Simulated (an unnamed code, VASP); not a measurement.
# Cross-check of BAs between VASP and the unnamed code

One calculation is typed for both programs; each brings its own data sets. How far apart do they land? The cell is taken from a series of runs on this material, whose earlier steps may have relaxed, scaled, displaced or heated it; both programs get it as it stands.

Method: plane waves, with VASP 6.6.1 beside it; PBE, in the unnamed code.

## 1. The starting structure

The structure is orthorhombic, space group Imm2 (No. 44). Conventional cell: a = 3.333 Å, b = 3.402 Å, c = 4.832 Å, α = 90.00°, β = 90.00°, γ = 90.00°. B has 4 As at 2.06 to 2.08 Å nearest. As has 4 B at 2.06 to 2.08 Å nearest. Farther neighbours are not listed.

## 2. VASP: zone-centre phonons, PBE

Second derivatives magnify differences that forces hide, and they need a tight electronic threshold.

Lines of VASP's logs that name or quote its potential files are left out.

INCAR

```
SYSTEM = BAs
PREC = Accurate
ENCUT = 500
EDIFF = 1E-08
NELM = 120
ISMEAR = 0
SIGMA = 0.01
LREAL = .FALSE.
ALGO = Normal
GGA = PE
NBANDS = 10
LORBIT = 11
LWAVE = .FALSE.
LCHARG = .FALSE.
ISIF = 2
IBRION = 8
LASPH = .TRUE.
GGA_COMPAT = .FALSE.
EFERMI = MIDGAP
KPAR = 2
```

POSCAR

```
BAs
1.0
   -0.0244702698      2.3810410009      2.4158168892
    2.3810410009     -0.0244702698      2.4158168892
    2.3565707312      2.3565707312      0.0000000000
B As
1 1
Direct
    0.0009094405      0.0009094405      0.9990905595
    0.7490905595      0.7490905595      0.7509094405
```

KPOINTS

```
Automatic mesh
0
Gamma
12 12 12
0 0 0
```

Potentials, in the order of the species: B and As (PBE family, release 64).

Started as:

```
mpirun -np 2 vasp_std
```

Numbers of over 12 decimals in the logs are rounded to 6 here.

Log:

```text
[banner, memory and clock lines left out]
running    2 mpi-ranks, on    1 nodes
 distrk:  each k-point on    1 cores,    2 groups
 distr:  one band on    1 cores,    1 groups

 POSCAR found type information on POSCAR B As
 POSCAR found :  2 types and       2 ions
 LDA part: xc-table for (Slater+PW92), standard interpolation
 POSCAR, INCAR and KPOINTS ok, starting setup
 FFT: planning ... GRIDC
 FFT: planning ... GRID_SOFT
 FFT: planning ... GRID
 WAVECAR not read
 entering main loop
       N       E                     dE             d eps       ncg     rms          rms(c)
DAV:   1     0.117256899695E+02    0.11726E+02   -0.37165E+03  5600   0.681E+02
DAV:   2    -0.113811969050E+02   -0.23107E+02   -0.22121E+02  7720   0.104E+02
DAV:   3    -0.120287572820E+02   -0.64756E+00   -0.64642E+00  6706   0.171E+01
DAV:   4    -0.120305685603E+02   -0.18113E-02   -0.18111E-02  6804   0.988E-01
DAV:   5    -0.120305713280E+02   -0.27677E-05   -0.27677E-05  6560   0.392E-02    0.490E+00
DAV:   6    -0.114657488769E+02    0.56482E+00   -0.16291E+00  6062   0.558E+00    0.239E+00
DAV:   7    -0.114073456293E+02    0.58403E-01   -0.19240E-01  6858   0.231E+00    0.975E-01
DAV:   8    -0.114005998425E+02    0.67458E-02   -0.20801E-02  6182   0.869E-01    0.101E-01
DAV:   9    -0.114009126410E+02   -0.31280E-03   -0.74375E-04  6486   0.172E-01    0.578E-02
DAV:  10    -0.114010739331E+02   -0.16129E-03   -0.21686E-04  6188   0.952E-02    0.130E-02
DAV:  11    -0.114010794490E+02   -0.55158E-05   -0.58993E-06  7086   0.176E-02    0.110E-02
DAV:  12    -0.114010795470E+02   -0.98067E-07   -0.25626E-06  6178   0.966E-03    0.280E-03
DAV:  13    -0.114010795967E+02   -0.49671E-07   -0.75651E-08  7088   0.195E-03    0.101E-03
DAV:  14    -0.114010797036E+02   -0.10687E-06   -0.13085E-08  6064   0.838E-04    0.632E-05
DAV:  15    -0.114010797101E+02   -0.65540E-08   -0.39291E-10  3528   0.150E-04
   1 F= -.11401080E+02 E0= -.11401080E+02  d E =0.000000E+00
 Linear response reoptimize wavefunctions to high precision
DAV:   1    -0.114010797034E+02    0.66726E-08   -0.73478E-11  3936   0.562E-05
DAV:   2    -0.114010797034E+02    0.10800E-11   -0.28437E-12  3340   0.116E-05
 Linear response DOF=           4
 Linear response progress:
  Degree of freedom:   1/  4
       N       E                     dE             d eps       ncg     rms          rms(c)
RMM:   1    -0.432099153807E-01   -0.43210E-01    0.21662E-03 41803   0.109E+00
RMM:   2    -0.403188835489E-01    0.28910E-02   -0.10861E-03 27229   0.215E-01    0.948E-02
RMM:   3    -0.403923566807E-01   -0.73473E-04   -0.11816E-04 29081   0.624E-02    0.506E-02
RMM:   4    -0.406697306996E-01   -0.27737E-03   -0.10828E-04 28243   0.596E-02    0.800E-03
RMM:   5    -0.406414281255E-01    0.28303E-04   -0.12304E-06 29951   0.929E-03    0.708E-04
RMM:   6    -0.406389991244E-01    0.24290E-05   -0.34588E-08 30055   0.861E-04    0.332E-04
RMM:   7    -0.406382710084E-01    0.72812E-06   -0.77294E-08 30366   0.414E-04    0.546E-05
RMM:   8    -0.406384539857E-01   -0.18298E-06   -0.10738E-07 31190   0.101E-04    0.167E-05
RMM:   9    -0.406384126899E-01    0.41296E-07   -0.45576E-09 31306   0.414E-05    0.462E-06
RMM:  10    -0.406384166678E-01   -0.39779E-08   -0.75792E-09 31246   0.225E-05    0.591E-07
 first order change of Fermi-energy   0.76775E-04
 force on displaced ion       1 direction 1 : -16.649  -0.449   0.000
 Linear response progress:
  Degree of freedom:   2/  4
       N       E                     dE             d eps       ncg     rms          rms(c)
RMM:   1    -0.428647297988E-01   -0.42865E-01    0.61627E-03 13140   0.109E+00
RMM:   2    -0.403457887980E-01    0.25189E-02   -0.10607E-03  8801   0.214E-01    0.959E-02
RMM:   3    -0.404198432958E-01   -0.74054E-04   -0.11643E-04  9240   0.635E-02    0.512E-02
RMM:   4    -0.407026598198E-01   -0.28282E-03   -0.10919E-04  9028   0.608E-02    0.793E-03
RMM:   5    -0.406748888033E-01    0.27771E-04   -0.99344E-07  9530   0.905E-03    0.895E-04
RMM:   6    -0.406714025321E-01    0.34863E-05   -0.23744E-08  9559   0.112E-03    0.319E-04
RMM:   7    -0.406710764388E-01    0.32609E-06   -0.34156E-09  9701   0.253E-04    0.126E-04
RMM:   8    -0.406709879946E-01    0.88444E-07   -0.22759E-09  9667   0.187E-04    0.195E-05
RMM:   9    -0.406710082815E-01   -0.20287E-07   -0.26884E-09 10024   0.498E-05    0.417E-06
RMM:  10    -0.406710240640E-01   -0.15783E-07   -0.85761E-10 10096   0.226E-05    0.223E-06
RMM:  11    -0.406710261604E-01   -0.20963E-08   -0.32361E-10  9210   0.184E-05    0.125E-07
 first order change of Fermi-energy   0.35417E+01
 force on displaced ion       1 direction 3 :   0.000   0.000 -16.628
 Linear response progress:
  Degree of freedom:   3/  4
       N       E                     dE             d eps       ncg     rms          rms(c)
RMM:   1    -0.389668679570E-01   -0.38967E-01    0.30724E-02 42615   0.114E+00
RMM:   2    -0.367366824512E-01    0.22302E-02   -0.89940E-04 27745   0.213E-01    0.935E-02
RMM:   3    -0.366137743578E-01    0.12291E-03   -0.15532E-05 29759   0.291E-02    0.557E-02
RMM:   4    -0.366269244997E-01   -0.13150E-04   -0.23145E-05 28962   0.363E-02    0.357E-03
RMM:   5    -0.366258558617E-01    0.10686E-05   -0.17198E-07 30633   0.366E-03    0.849E-04
RMM:   6    -0.366231213338E-01    0.27345E-05   -0.22458E-08 30187   0.102E-03    0.225E-04
RMM:   7    -0.366210045151E-01    0.21168E-05   -0.36687E-09 31002   0.370E-04    0.359E-05
RMM:   8    -0.366209397896E-01    0.64725E-07   -0.99222E-09 32212   0.498E-05    0.241E-05
RMM:   9    -0.366210513779E-01   -0.11159E-06    0.40039E-08 31101   0.469E-05    0.242E-06
RMM:  10    -0.366210431008E-01    0.82771E-08    0.34398E-08 30447   0.172E-05    0.114E-06
 first order change of Fermi-energy  -0.45290E-05
 force on displaced ion       2 direction 1 : -16.647  -0.451   0.000
 Linear response progress:
  Degree of freedom:   4/  4
       N       E                     dE             d eps       ncg     rms          rms(c)
RMM:   1    -0.387070210929E-01   -0.38707E-01    0.35026E-02 13290   0.114E+00
RMM:   2    -0.368466016717E-01    0.18604E-02   -0.91482E-04  8881   0.212E-01    0.954E-02
RMM:   3    -0.367292275312E-01    0.11737E-03   -0.17617E-05  9493   0.293E-02    0.567E-02
RMM:   4    -0.367547915884E-01   -0.25564E-04   -0.24792E-05  9245   0.358E-02    0.365E-03
RMM:   5    -0.367538722172E-01    0.91937E-06   -0.29570E-07  9776   0.349E-03    0.148E-03
RMM:   6    -0.367494300666E-01    0.44422E-05   -0.22727E-09  9433   0.182E-03    0.190E-04
RMM:   7    -0.367488317435E-01    0.59832E-06    0.34066E-09  9937   0.175E-04    0.800E-05
RMM:   8    -0.367478495969E-01    0.98215E-06    0.66088E-09  9689   0.171E-04    0.190E-05
RMM:   9    -0.367479039744E-01   -0.54378E-07   -0.14669E-09 10210   0.416E-05    0.573E-06
RMM:  10    -0.367479269102E-01   -0.22936E-07    0.49721E-09 10080   0.228E-05    0.733E-07
RMM:  11    -0.367479254826E-01    0.14277E-08   -0.22630E-08  8228   0.170E-05    0.252E-07
 first order change of Fermi-energy  -0.35410E+01
 force on displaced ion       2 direction 3 :   0.000   0.000 -16.626
 Linear response finished
```

Parts of OUTCAR (step 2):

```text
ion  position               nearest neighbor table
   1  0.001  0.001  0.999-   2 2.06   2 2.06   2 2.08   2 2.08
   2  0.749  0.749  0.751-   1 2.06   1 2.06   1 2.08   1 2.08

  LATTYP: Found a body centered orthorhombic cell.
 ALAT       =     3.3326942888
 B/A-ratio  =     1.0207676939
 C/A-ratio  =     1.4497680734

 Subroutine GETGRP returns: Found  4 space group operations
 (whereof  4 operations were pure point group operations)

The static configuration has the point symmetry C_2v.

 Found    280 irreducible k-points:

   k-points           NKPTS =    280   k-points in BZ     NKDIM =    280   number of bands    NBANDS=     10

   dimension x,y,z NGX =    28 NGY =   28 NGZ =   24
   dimension x,y,z NGXF=    56 NGYF=   56 NGZF=   48

   ENCUT  =  500.0 eV  36.75 Ry    6.06 a.u.   6.18  6.18  6.08*2*pi/ulx,y,z

   NELECT =       8.0000    total number of electrons

 k-points in reciprocal lattice and weights: Automatic mesh
   0.00000000  0.00000000  0.00000000       0.001
   0.08333333 -0.00000000  0.00000000       0.002
   0.16666667 -0.00000000  0.00000000       0.002
   0.25000000  0.00000000  0.00000000       0.002
   0.33333333 -0.00000000  0.00000000       0.002
   0.41666667  0.00000000  0.00000000       0.002
   0.50000000  0.00000000  0.00000000       0.001
   0.08333333  0.08333333  0.00000000       0.001
   0.16666667  0.08333333  0.00000000       0.002
[...]
0.25000000  0.25000000  0.50000000       0.001
  -0.25000000  0.25000000  0.50000000       0.001

 average (electrostatic) potential at core
       1 -26.8492       2 -48.8187

  Total        0.6461500      0.6461500      0.1131332      0.5390501     -0.0000000     -0.0000000
  in kB       37.7974130     37.7974130      6.6178766     31.5324581     -0.0000000     -0.0000000
  external PRESSURE =      27.4042342 kB  Pullay stress =       0.0000000 kB

  energy-cutoff  :      500.00
  volume of cell :       27.39
      direct lattice vectors                 reciprocal lattice vectors
    -0.024470270  2.381041001  2.415816889    -0.207856021  0.207856021  0.206969329
     2.381041001 -0.024470270  2.415816889     0.207856021 -0.207856021  0.206969329
     2.356570731  2.356570731  0.000000000     0.212172711  0.212172711 -0.206969329

 POSITION                                       TOTAL-FORCE (eV/Angst)
 -----------------------------------------------------------------------------------
      2.35657      2.35657      0.00439        -0.000000     -0.000000      0.004574
      3.53486      3.53486      3.61933         0.000000      0.000000     -0.004574
 -----------------------------------------------------------------------------------
    total drift:                               -0.000000     -0.000000     -0.000147

 Eigenvectors and eigenvalues of the dynamical matrix
 ----------------------------------------------------

   1 f  =   21.031066 THz   132.142083 2PiTHz  701.520841 cm-1    86.977460 meV
             X         Y         Z           dx          dy          dz
      2.356571  2.356571  0.004394    -0.661022   -0.661022    0.000000
      3.534856  3.534856  3.619331     0.251098    0.251098   -0.000000

   2 f  =   20.739999 THz   130.313256 2PiTHz  691.811893 cm-1    85.773704 meV
             X         Y         Z           dx          dy          dz
      2.356571  2.356571  0.004394    -0.000000   -0.000000   -0.934836
      3.534856  3.534856  3.619331     0.000000    0.000000    0.355079

   3 f  =   20.470883 THz   128.622354 2PiTHz  682.835170 cm-1    84.660733 meV
             X         Y         Z           dx          dy          dz
      2.356571  2.356571  0.004394     0.661031   -0.661031    0.000000
      3.534856  3.534856  3.619331    -0.251074    0.251074   -0.000000

   4 f/i=    0.000017 THz     0.000109 2PiTHz    0.000581 cm-1     0.000072 meV
             X         Y         Z           dx          dy          dz
      2.356571  2.356571  0.004394     0.251098    0.251098   -0.000000
      3.534856  3.534856  3.619331     0.661022    0.661022   -0.000000

   5 f/i=    0.000609 THz     0.003827 2PiTHz    0.020316 cm-1     0.002519 meV
             X         Y         Z           dx          dy          dz
      2.356571  2.356571  0.004394    -0.000000    0.000000   -0.355079
      3.534856  3.534856  3.619331    -0.000000    0.000000   -0.934836

   6 f/i=    0.000752 THz     0.004724 2PiTHz    0.025079 cm-1     0.003109 meV
             X         Y         Z           dx          dy          dz
      2.356571  2.356571  0.004394    -0.251074    0.251074    0.000000
      3.534856  3.534856  3.619331    -0.661031    0.661031    0.000000

 ELASTIC MODULI CONTR FROM IONIC RELAXATION (kBar)
 Direction    XX          YY          ZZ          XY          YZ          ZX
 --------------------------------------------------------------------------------
 XX          -0.8728     -0.8728     -1.5000    -12.5042      0.0000      0.0000
 YY          -0.8728     -0.8728     -1.5000    -12.5042      0.0000      0.0000
 ZZ          -1.5000     -1.5000     -2.5779    -21.4899      0.0000      0.0000
 XY         -12.5042    -12.5042    -21.4899   -179.1461      0.0000      0.0000
 YZ           0.0000      0.0000      0.0000      0.0000   -186.5541    -34.7046
 ZX           0.0000      0.0000      0.0000      0.0000    -34.7046   -184.2035
 --------------------------------------------------------------------------------
```

## 3. The unnamed code: zone-centre phonons, PBE

The unnamed code runs on its PAW soft_1 files.

The same cell, functional and mesh now go to the unnamed code, which takes its cutoff from its data sets.

input.yaml

```yaml
crystal:
  lattice:
    - [-0.0244702698, 2.3810410009, 2.4158168892]
    - [2.3810410009, -0.0244702698, 2.4158168892]
    - [2.3565707312, 2.3565707312, 0.0]
  atoms:
    - { symbol: B, position: [0.0009094405, 0.0009094405, -0.0009094405] }
    - { symbol: As, position: [0.7490905595, 0.7490905595, 0.7509094405] }
kpoints:
  mp_grid: { grid: [12, 12, 12] }
hamiltonian:
  xc: pbe
  pseudopotentials: { kind: paw, paw: { folder: soft_1 } }
scf:
  occupations: { method: fixed }
output:
  eigenvalues: true
phonons:
  method: dfpt
```

Started as:

```
dft run input.yaml --threads 4 --pin off --max-ram 10240MiB --backend cpu --events-out ev --progress --plain --runs-dir out
```

Log:

```text
zone centre: on kpoints.mp_grid the ground state, and the responses unless they are solved on pairs of k-points, stand on 476 of the mesh's 1728 k-points, reduced under 2 symmetry operations, with k and −k counted as one. Each operation leaves every solved displacement unchanged or reverses it
Engine: dft, aarch64-unknown-linux-gnu
Pseudopotentials: kind: paw
Pseudopotential: B, paw, valence charge 3, recommended cutoff 420 eV (normal), soft_1/B.paw
Pseudopotential: As, paw, valence charge 15, recommended cutoff 420 eV (normal), soft_1/As.paw
Functional definition: PBE
  parameter kappa = 0.804
  parameter beta = 0.066725
  exchange = pbe_x(kappa = kappa, mu = beta*pi^2/3)
  correlation = pbe_c(beta = beta)
Crystal: 2 atoms, lattice volume = 27.389 Å³
Basis set: ecut = 420 eV, 533 PW (Γ), exchange–correlation on 48×48×48 points (8 copies of the dense FFT grid, shifted against one another)
Bands: 13, of which v1, the nominal top of the filled ones, is band 9 counted from 1 (8 counted from 0)
Symmetry: 4 space group operations
k-points: 476 of 1728 (irreducible under 2 space group operations, time reversal used)
Non-local potential: B, projectors of the file, l = 0: 2, l = 1: 2, l = 2: 1
Non-local potential: As, projectors of the file, l = 0: 2, l = 1: 2, l = 2: 3, l = 3: 1
PAW form: soft (Blöchl's): semilocal exchange-correlation on the pseudo side does not see the compensation charge
PAW one-centre angular grid: B, 110 points (default); XC on 64 Gauss nodes
PAW one-centre angular grid: As, 590 points (default); XC on 64 Gauss nodes
Initial density: superposition of atomic densities (chi_scale 0.1, normalization cell, long waves kept (reshape's long-wave potential 0.00 eV rms))
Initial wavefunctions: pseudopotential atomic-orbital guess
Functional: x = pbe(κ = 0.804, μ = 0.219515), c = pbe(β = 0.066725)
SCF iter   1: F=—  HF=-5012.729428 eV  |F-HF|=—  |Δ(HF+E_count)|=         —  Δρ=7.74e-2  dr2=2.13e0  ethr=3.10e-3  ⟨swp⟩=4.4  Hψ=31554  notcnv=0  defer=600
preconditioner: auto → none  [insulator: Δε(μ)=1.582 eV  Ē_g=12.398 eV  n_scr=8 (ndim 8)  ℏωp=20.1 eV  f_vac=0.000  ε∞_Penn≈3.6]
SCF iter   2: F=—  HF=-5012.132634 eV  |F-HF|=—  |Δ(HF+E_count)|=   5.97e-1  Δρ=2.56e-2  dr2=1.57e-1  ethr=3.10e-3  ⟨swp⟩=2.5  Hψ=13510  notcnv=0  defer=771
SCF iter   3: F=—  HF=-5012.101980 eV  |F-HF|=—  |Δ(HF+E_count)|=   3.07e-2  Δρ=1.12e-2  dr2=2.30e-2  ethr=8.71e-4  ⟨swp⟩=2.5  Hψ=9958  notcnv=0  defer=908
SCF iter   4: F=—  HF=-5012.101830 eV  |F-HF|=—  |Δ(HF+E_count)|=   1.51e-4  Δρ=4.50e-3  dr2=4.34e-3  ethr=1.28e-4  ⟨swp⟩=2.9  Hψ=10152  notcnv=0  defer=941
SCF iter   5: F=—  HF=-5012.101084 eV  |F-HF|=—  |Δ(HF+E_count)|=   7.45e-4  Δρ=9.87e-4  dr2=1.95e-4  ethr=2.41e-5  ⟨swp⟩=3.0  Hψ=11421  notcnv=0  defer=951
SCF iter   6: F=—  HF=-5012.101101 eV  |F-HF|=—  |Δ(HF+E_count)|=   1.70e-5  Δρ=1.21e-4  dr2=2.71e-6  ethr=1.08e-6  ⟨swp⟩=3.0  Hψ=11378  notcnv=0  defer=942
SCF iter   7: F=—  HF=-5012.101104 eV  |F-HF|=—  |Δ(HF+E_count)|=   2.31e-6  Δρ=8.03e-6  dr2=1.32e-8  ethr=1.50e-8  ⟨swp⟩=2.0  Hψ=8092  notcnv=0  defer=1
SCF iter   8: F=—  HF=-5012.101104 eV  |F-HF|=—  |Δ(HF+E_count)|=   6.36e-8  Δρ=1.16e-6  dr2=3.63e-10  ethr=7.32e-11  ⟨swp⟩=2.2  Hψ=8924  notcnv=0  defer=1
SCF iter   9: F=-5012.101104 eV  HF=-5012.101104 eV  |F-HF|=9.09e-12  |Δ(HF+E_count)|=  4.37e-11  Δρ=2.48e-7  dr2=9.47e-12  ethr=1.00e-12  ⟨swp⟩=6.7  Hψ=33065  notcnv=0
SCF 1 converged in 9 iterations: F = -5012.101104 eV  dr2 = 9.47e-12
  greatest PAW one-centre occupation: 0.999 electrons in one spin orbital (limit 2), on the As atom at site 1 (counted from 0), in its partial waves of l = 2
DFPT response loops at Γ: preconditioner auto → none (the input reference at scf.mixing.eps_inf says where Resta's filter doesn't serve); β = 0.50; Broyden in place of MSR1
SCF converged after 9 iterations
Free energy (F): -5012.101104 eV
Harris-Foulkes:  -5012.101104 eV  (|F-HF|=9.09e-12)
Internal energy: -5012.101104 eV  (E = F + TS)
E sigma→0 (E₀):  -5012.101104 eV
Fermi energy:    10.759132 eV
--- Per-component energies (eV) ---
  E_band       = -219.208188
  E_kinetic    = 146.690292
  E_local      = -1959.094900  (includes V_loc(G=0)·N_el)
  E_nonlocal   = -384.205892
  E_hartree    = 1103.086329
  E_xc         = -103.291049
  E_vxc        = -112.559554  (∫ρ·V_xc dr)
  E_paw        = -2092.426537  (= ΣΔE_a)
  E_vpaw       = -116.210800  (= ΣTr[D̂ρ^β])
  E_aug_tail   = -0.000002  (compensation charges beyond the density's cutoff)
  E_ewald      = -1722.859345
  E_smearing   = -0.000000  (= −TS)
  E_closure    = 0.000000  (closes the sum)
  Σ components = -5012.101104   (vs F -5012.101104, Δ=0.00e0)
--- Band table (eV; the first three rows and the last of 476) ---
  k-point 0: bands = [... 5 lower, -4.7332, 10.5221, 10.5855, 10.7591, 13.7102, 13.9089, 14.0263, 15.2787]
  k-point 1: bands = [... 5 lower, -4.6176, 9.6614, 10.3656, 10.3813, 13.9866, 14.0110, 14.2653, 15.9669]
  k-point 2: bands = [... 5 lower, -4.2744, 7.7663, 9.8869, 9.9074, 13.8052, 14.6424, 14.8396, 17.2996]
  k-point 475: bands = [... 5 lower, -0.6613, 2.0562, 6.5039, 6.8222, 11.9715, 12.4118, 21.9034, 22.0038]
--- Phonons (Γ-DFPT): 4 representative perturbations + reference, on 476 of 1728 k-points (Σ response iterations 12) ---
  k mesh reduced under 2 symmetry operations, with k and −k counted as one. Each operation leaves every solved displacement unchanged or reverses it
  ASR residual: 1.605e-4 → 0.000e0 eV/Å²; symmetrization residual: 6.261e-7 eV/Å²
  ASR residual per site (eV/Å²): 2.61e-5 1.61e-4
  Γ frequencies (cm⁻¹): 0.00 0.00 0.00 678.12 686.89 696.71
  non-analytic LO–TO correction: not included (Born effective charges unavailable; polar crystals: no LO–TO splitting at Γ)
```

Run time: 15 s. Hardware: 4 threads of Arm Neoverse V2, shared host; peak memory 0.75 GiB.

## 4. Comparison

Known differences besides the potentials themselves: fixed occupations in the unnamed code, narrow Gaussian smearing in VASP; the data sets hold 18 valence electrons in the unnamed code (on its PAW soft_1 files) and 8 in VASP; the cutoff is 420 eV in the unnamed code and 500 eV in VASP. Total energies have different zeros and are not compared.

Compared:

```
             quantity  unnamed  VASP  difference
optical mode 1 (cm⁻¹)   678.1  682.8     -0.69 %
optical mode 2 (cm⁻¹)   686.9  691.8     -0.71 %
optical mode 3 (cm⁻¹)   696.7  701.5     -0.69 %
```

Modes are paired by rising frequency, not by their patterns, so a pair may set unlike modes beside each other; they are those without the splitting of longitudinal modes.

## 5. Results

```yaml
r_m_s_difference_of_the_optical_zone_centre_modes_each_program_s_sorted_by_frequency_zone_centre_phonons_pbe: 4.8 cm⁻¹
difference_in_optical_mode_2_zone_centre_phonons_pbe: -0.7 %
```

The r.m.s. difference of the optical zone-centre modes, each program's sorted by frequency is 4.8 cm⁻¹ (zone-centre phonons, PBE). The data sets hold unlike numbers of valence electrons (18 in the unnamed code and 8 in VASP), so part of the differences may come from the potentials. Among the rows given in per cent, the largest difference of the zone-centre phonons, PBE pair is in optical mode 2, -0.7 %. How closely two codes agree says nothing of how well the functional describes the real material.

[Lines on the potential files, build, host, timing and source positions are cut from VASP's logs without a mark.]

[Logs are printed without paths, hosts, clocks, repeated set-up lines and the standing remarks that a program may print on its own settings, such as how far it seeks lower states.]

[Hosts, paths, dates, database ids (printed as entryN), source tags and the programs' standing remarks are cut or masked in the printed files.]

[VASP runs that did not converge can be left out without a line of their own.]
